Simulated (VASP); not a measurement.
# Pt3Rh (I4/mmm) in VASP: single point with LDA

Aim: the single point of Pt3Rh with LDA.

Everything below comes from runs of VASP 6.6.1. Logs are shortened: lines on timing, memory, paths and dates and some standing lists are left out, and cuts for length are marked.

## Step 1: The cell of the first run

It takes space group I4/mmm (No. 139, tetragonal). The conventional cell has a = 3.912 Å, b = 3.912 Å, c = 7.857 Å, α = 90.00°, β = 90.00°, γ = 90.00°. Within 3.6 Å of Pt (site symmetry 4/mmm) lie 4 Rh at 2.77 Å and 8 Pt at 2.77 Å. Pt (site symmetry -4m2) has 8 Pt at 2.77 Å and 4 Rh at 2.77 Å within 3.6 Å. Rh (site symmetry 4/mmm) has 12 Pt at 2.77 Å within 3.6 Å.

## Step 2: Single point, LDA

The input, INCAR:

```
SYSTEM = Pt3Rh
  PREC = Accurate
  ENCUT = 520
  EDIFF = 1E-6
  ISMEAR = -1
  SIGMA = 0.05
  LREAL = .False.
  LASPH = .True.
  NELM = 100
  ALGO = Fast
  ISIF = 2
  LWAVE = .False.
  LCHARG = .True.
  LELF = .True.
  LVHAR = .True.
  NBANDS = 30
```

The input, KPOINTS:

```
Automatic mesh
0
Gamma
  10 10 10
  0 0 0
```

The input, POSCAR:

```
Pt3Rh
1.0
   -1.9559950100      1.9559950100      3.9284657500
    1.9559950100     -1.9559950100      3.9284657500
    1.9559950100      1.9559950100     -3.9284657500
Pt Rh
3 1
Direct
    0.5000000000      0.5000000000      0.0000000000
    0.2500000000      0.7500000000      0.5000000000
    0.7500000000      0.2500000000      0.5000000000
    0.0000000000      0.0000000000      0.0000000000
```

Potentials or basis: VASP PAW LDA potentials, release 64 (Pt, Rh_pv).

On the command line:

```sh
$ cat potpaw_LDA.64/Pt/POTCAR potpaw_LDA.64/Rh_pv/POTCAR > POTCAR
$ mpirun -np 1 vasp_std > vasp.out
```

OUTCAR:

```text
SYSTEM = Pt3Rh
   PREC = Accurate
   ENCUT = 520
   EDIFF = 1E-6
   ISMEAR = -1
   LREAL = .False.
   LASPH = .True.
   NELM = 100
   ISIF = 2

 ion  position               nearest neighbor table
   1  0.500  0.500  0.000-   4 2.77   4 2.77   4 2.77   4 2.77   3 2.77   2 2.77   3 2.77   3 2.77
                             2 2.77   2 2.77   3 2.77   2 2.77
   2  0.250  0.750  0.500-   3 2.77   3 2.77   3 2.77   3 2.77   4 2.77   1 2.77   4 2.77   1 2.77
                             4 2.77   4 2.77   1 2.77   1 2.77
   3  0.750  0.250  0.500-   2 2.77   2 2.77   2 2.77   2 2.77   4 2.77   1 2.77   4 2.77   4 2.77
                             1 2.77   1 2.77   4 2.77   1 2.77
   4  0.000  0.000  0.000-   1 2.77   1 2.77   1 2.77   1 2.77   3 2.77   2 2.77   3 2.77   2 2.77
                             3 2.77   3 2.77   2 2.77   2 2.77

  LATTYP: Found a body centered tetragonal cell.
 ALAT       =     3.9119900200
 C/A-ratio  =     2.0084231963

  Lattice vectors:

 A1 = (  -1.9559950100,   1.9559950100,   3.9284657500)
 A2 = (   1.9559950100,  -1.9559950100,   3.9284657500)
 A3 = (   1.9559950100,   1.9559950100,  -3.9284657500)

Analysis of symmetry for initial positions (statically):
=====================================================================
 Subroutine PRICEL returns:
 Original cell was already a primitive cell.

 Routine SETGRP: Setting up the symmetry group for a
 body centered tetragonal supercell.

 Subroutine GETGRP returns: Found 16 space group operations
 (whereof 16 operations were pure point group operations)
 out of a pool of 16 trial point group operations.

The static configuration has the point symmetry D_4h.

Analysis of symmetry for dynamics (positions and initial velocities):
=====================================================================
 Subroutine PRICEL returns:
 Original cell was already a primitive cell.

 Routine SETGRP: Setting up the symmetry group for a
 body centered tetragonal supercell.

 Subroutine GETGRP returns: Found 16 space group operations
 (whereof 16 operations were pure point group operations)
 out of a pool of 16 trial point group operations.

The dynamic configuration has the point symmetry D_4h.

 Subroutine INISYM returns: Found 16 space group operations
 (whereof 16 operations are pure point group operations),
 and found     1 'primitive' translations

----------------------------------------------------------------------------------------

                                     Primitive cell

  volume of cell :      60.1199

  direct lattice vectors                    reciprocal lattice vectors
    -1.955995010  1.955995010  3.928465750     0.000000000  0.255624374  0.127276151
     1.955995010 -1.955995010  3.928465750     0.255624374  0.000000000  0.127276151
     1.955995010  1.955995010 -3.928465750     0.255624374  0.255624374  0.000000000

  length of vectors
     4.804651507  4.804651507  4.804651507     0.285557418  0.285557418  0.361507457

  position of ions in fractional coordinates (direct lattice)
     0.500000000  0.500000000  0.000000000
     0.250000000  0.750000000  0.500000000
     0.750000000  0.250000000  0.500000000
     0.000000000  0.000000000  0.000000000

  ion indices of the primitive-cell ions
   primitive index   ion index
                 1           1
                 2           2
                 3           3
                 4           4

----------------------------------------------------------------------------------------

 KPOINTS: Automatic mesh

Automatic generation of k-mesh.
 Grid dimensions read from file:
 generate k-points for:   10   10   10

 Generating k-lattice:

  Cartesian coordinates                     Fractional coordinates (reciprocal lattice)
     0.000000000  0.025562437  0.012727615     0.100000000  0.000000000  0.000000000
     0.025562437  0.000000000  0.012727615     0.000000000  0.100000000  0.000000000
     0.025562437  0.025562437  0.000000000     0.000000000  0.000000000  0.100000000

  Length of vectors
     0.028555742  0.028555742  0.036150746

  Shift w.r.t. Gamma in fractional coordinates (k-lattice)
     0.000000000  0.000000000  0.000000000

 Subroutine IBZKPT returns following result:
 ===========================================

 Found    102 irreducible k-points:

 Following reciprocal coordinates:
            Coordinates               Weight
  0.000000  0.000000  0.000000      1.000000
  0.100000  0.000000  0.000000      8.000000
  0.200000  0.000000  0.000000      8.000000
  0.300000  0.000000  0.000000      8.000000
  0.400000  0.000000 -0.000000      8.000000
  0.500000  0.000000 -0.000000      4.000000
[... 16 lines left out ...]
  0.300000  0.300000  0.000000      8.000000
  0.400000  0.300000  0.000000     16.000000
 [... further k-points ...]
   k-points           NKPTS =    102   k-points in BZ     NKDIM =    102   number of bands    NBANDS=     30
   number of dos      NEDOS =    301   number of ions     NIONS =      4
   total plane-waves  NPLWV =  46656
   dimension x,y,z NGX =    36 NGY =   36 NGZ =   36
   dimension x,y,z NGXF=    72 NGYF=   72 NGZF=   72
   ions per type =               3   1
   NGX,Y,Z   is equivalent  to a cutoff of  12.46, 12.46, 12.46 a.u.
   NGXF,Y,Z  is equivalent  to a cutoff of  24.91, 24.91, 24.91 a.u.
 SYSTEM =  Pt3Rh
   PREC   = accura    normal or accurate (medium, high low for compatibility)
   ISTART =      0    job   : 0-new  1-cont  2-samecut
   ICHARG =      2    charge: 1-file 2-atom 10-const
   ISPIN  =      1    spin polarized calculation?
   LNONCOLLINEAR =      F non collinear calculations
   LSORBIT =      F    spin-orbit coupling
   LASPH  =      T    aspherical Exc in radial PAW
   ENCUT  =  520.0 eV  38.22 Ry    6.18 a.u.   8.93  8.93  8.93*2*pi/ulx,y,z
   NELM   =    100;   NELMIN=  2; NELMDL= -5     # of ELM steps
   EDIFF  = 0.1E-05   stopping-criterion for ELM
   LREAL  =      F    real-space projection
   EDIFFG = 0.1E-04   stopping-criterion for IOM
   NSW    =      0    number of steps for IOM
   IBRION =     -1    ionic relax: 0-MD 1-quasi-New 2-CG
   NFREE  =      0    steps in history (QN), initial steepest desc. (CG)
   ISIF   =      2    stress and relaxation
   ISYM   =      2    0-nonsym 1-usesym 2-fastsym
   POTIM  = 0.5000    time-step for ionic-motion
   TEBEG  =    0.0;   TEEND  =   0.0 temperature during run
   PSTRESS=    0.0 pullay stress
   NELECT =      45.0000    total number of electrons
   NUPDOWN=      -1.0000    fix difference up-down
   EMIN   =  10.00;   EMAX   =-10.00  energy-range for DOS
   EFERMI =   0.00;   METHOD = LEGACY
   ISMEAR =    -1;   SIGMA  =   0.05  broadening in eV -4-tet -1-fermi 0-gaus
   EFERMI_NEDOS =   21; number of points for ismear=-14 and -15
   IALGO  =     68    algorithm
   IMIX   =      4    mixing-type and parameters
     AMIX     =   0.40;   BMIX     =  1.00
     AMIX_MAG =   1.60;   BMIX_MAG =  1.00
  volume/ion in A,a.u.               =      15.03       101.43
  Fermi-wavevector in a.u.,A,eV,Ry     =   1.486413  2.808913 30.061037  2.209424
  Thomas-Fermi vector in A             =   2.599703
   LORBIT       =      0    0 simple, 1 ext, 2 COOP (PROOUT), +10 PAW based schemes
   GGA     = CA    functional components
   LHFCALC =     F    Hartree Fock is set to
   AEXX    =    0.0000 exact exchange contribution
   IVDW    =     0    specifies the selected vdW correction
   LEPSILON=     F    determine dielectric tensor
   LRPA    =     F    only Hartree local field effects (RPA)
 non-spin polarized calculation
 RMM-DIIS sequential band-by-band and
  energy-cutoff  :      520.00
  volume of cell :       60.12
 maximum number of plane-waves:      1639
   NGX = 17   NGY = 17   NGZ = 17

 number of electron      44.9999996 magnetization

 Free energy of the ion-electron system (eV)
  ---------------------------------------------------
  ext. energy  EPLUGINS =         0.00000000
  ---------------------------------------------------
  free energy    TOTEN  =       -31.17743432 eV

  energy without entropy =      -31.11096262  energy(sigma->0) =      -31.14419847

 E-fermi :  10.9586     XC(G=0): -13.7306

 val. band max:       10.9568366092   @ k =  -0.4000   0.5000   0.2000
 cond. band min:      10.9642961832   @ k =  -0.3000  -0.4000   0.3000
 fundamental gap:      0.0074595740
 Fermi energy:        10.9585581019

 k-point     1 :       0.0000    0.0000    0.0000
  band No.  band energies     occupation
      1     -35.2772      2.00000
      2     -35.2697      2.00000
      3     -35.2697      2.00000
      4       1.2829      2.00000
      5       4.1838      2.00000
      6       4.5610      2.00000
[... 22 lines left out ...]
     29      19.0941      0.00000
     30      19.6458      0.00000

 k-point     2 :       0.1000    0.0000    0.0000
  band No.  band energies     occupation
      1     -35.2772      2.00000
      2     -35.2703      2.00000
      3     -35.2698      2.00000
      4       1.4472      2.00000
      5       4.2939      2.00000
      6       4.6571      2.00000
[... 22 lines left out ...]
     29      19.6177      0.00000
     30      20.1611      0.00000

 k-point     3 :       0.2000    0.0000    0.0000
  band No.  band energies     occupation
      1     -35.2774      2.00000
      2     -35.2718      2.00000
      3     -35.2701      2.00000
      4       1.9233      2.00000
      5       4.6108      2.00000
      6       4.9398      2.00000
[... 22 lines left out ...]
     29      20.0121      0.00000
     30      20.6059      0.00000

 k-point     4 :       0.3000    0.0000    0.0000
  band No.  band energies     occupation
      1     -35.2777      2.00000
      2     -35.2736      2.00000
      3     -35.2704      2.00000
      4       2.6562      2.00000
      5       5.0847      2.00000
      6       5.3150      2.00000
[... 616 lines left out ...]
     29      17.0393      0.00000
     30      18.8144      0.00000

 k-point    23 :       0.3000    0.3000    0.0000
  band No.  band energies     occupation
      1     -35.2779      2.00000
      2     -35.2734      2.00000
      3     -35.2723      2.00000
      4       3.6558      2.00000
      5       4.8170      2.00000
      6       5.0070      2.00000
[... 22 lines left out ...]
     29      19.0902      0.00000
     30      19.9145      0.00000

 k-point    24 :       0.4000    0.3000    0.0000
  band No.  band energies     occupation
      1     -35.2778      2.00000
      2     -35.2738      2.00000
      3     -35.2726      2.00000
      4       3.9282      2.00000
      5       4.6081      2.00000
      6       4.9611      2.00000
[... 22 lines left out ...]
     29      19.1710      0.00000
     30      20.8449      0.00000

 [... further k-points ...]
[... 5 lines left out ...]
  --------------------------------------------------------------------------------------
  -------------------------------------------------------------------------------------
  Total       -4.3196236     -4.3196236     -4.4542871      0.0000000     -0.0000000     -0.0000000
  in kB     -115.1166240   -115.1166240   -118.7053628      0.0000000     -0.0000000     -0.0000000
  external PRESSURE =    -116.3128703 kB  Pullay stress =       0.0000000 kB

 VOLUME and BASIS-vectors are now :
 -----------------------------------------------------------------------------
  energy-cutoff  :      520.00
  volume of cell :       60.12
      direct lattice vectors                 reciprocal lattice vectors
    -1.955995010  1.955995010  3.928465750     0.000000000  0.255624374  0.127276151
     1.955995010 -1.955995010  3.928465750     0.255624374  0.000000000  0.127276151
     1.955995010  1.955995010 -3.928465750     0.255624374  0.255624374  0.000000000

 POSITION                                       TOTAL-FORCE (eV/Angst)
 -----------------------------------------------------------------------------------
      0.00000      0.00000      3.92847        -0.000000     -0.000000     -0.000000
      1.95600      0.00000      1.96423         0.000000      0.000000     -0.000000
      0.00000      1.95600      1.96423        -0.000000      0.000000      0.000000
      0.00000      0.00000      0.00000        -0.000000     -0.000000     -0.000000
 -----------------------------------------------------------------------------------
    total drift:                               -0.000000      0.000000      0.000000

  FREE ENERGIE OF THE ION-ELECTRON SYSTEM (eV)
  ---------------------------------------------------
  free  energy   TOTEN  =       -31.1774343179 eV

  energy  without entropy=      -31.1109626235  energy(sigma->0) =      -31.14419847
```

Run time: 4.7 min. Hardware: 1 thread of Intel Xeon 8259CL, shared host; peak memory 0.3 GiB.

Results:

```yaml
Free_energy: -31.1774 eV
Pressure: -11.6 GPa
Band_gap_on_the_k_mesh: zero (an odd number of electrons rules out a gap without spin polarisation)
```

Caveat: the cell stands under tension; spin-orbit coupling is left out, which moves the levels of the heavy elements.
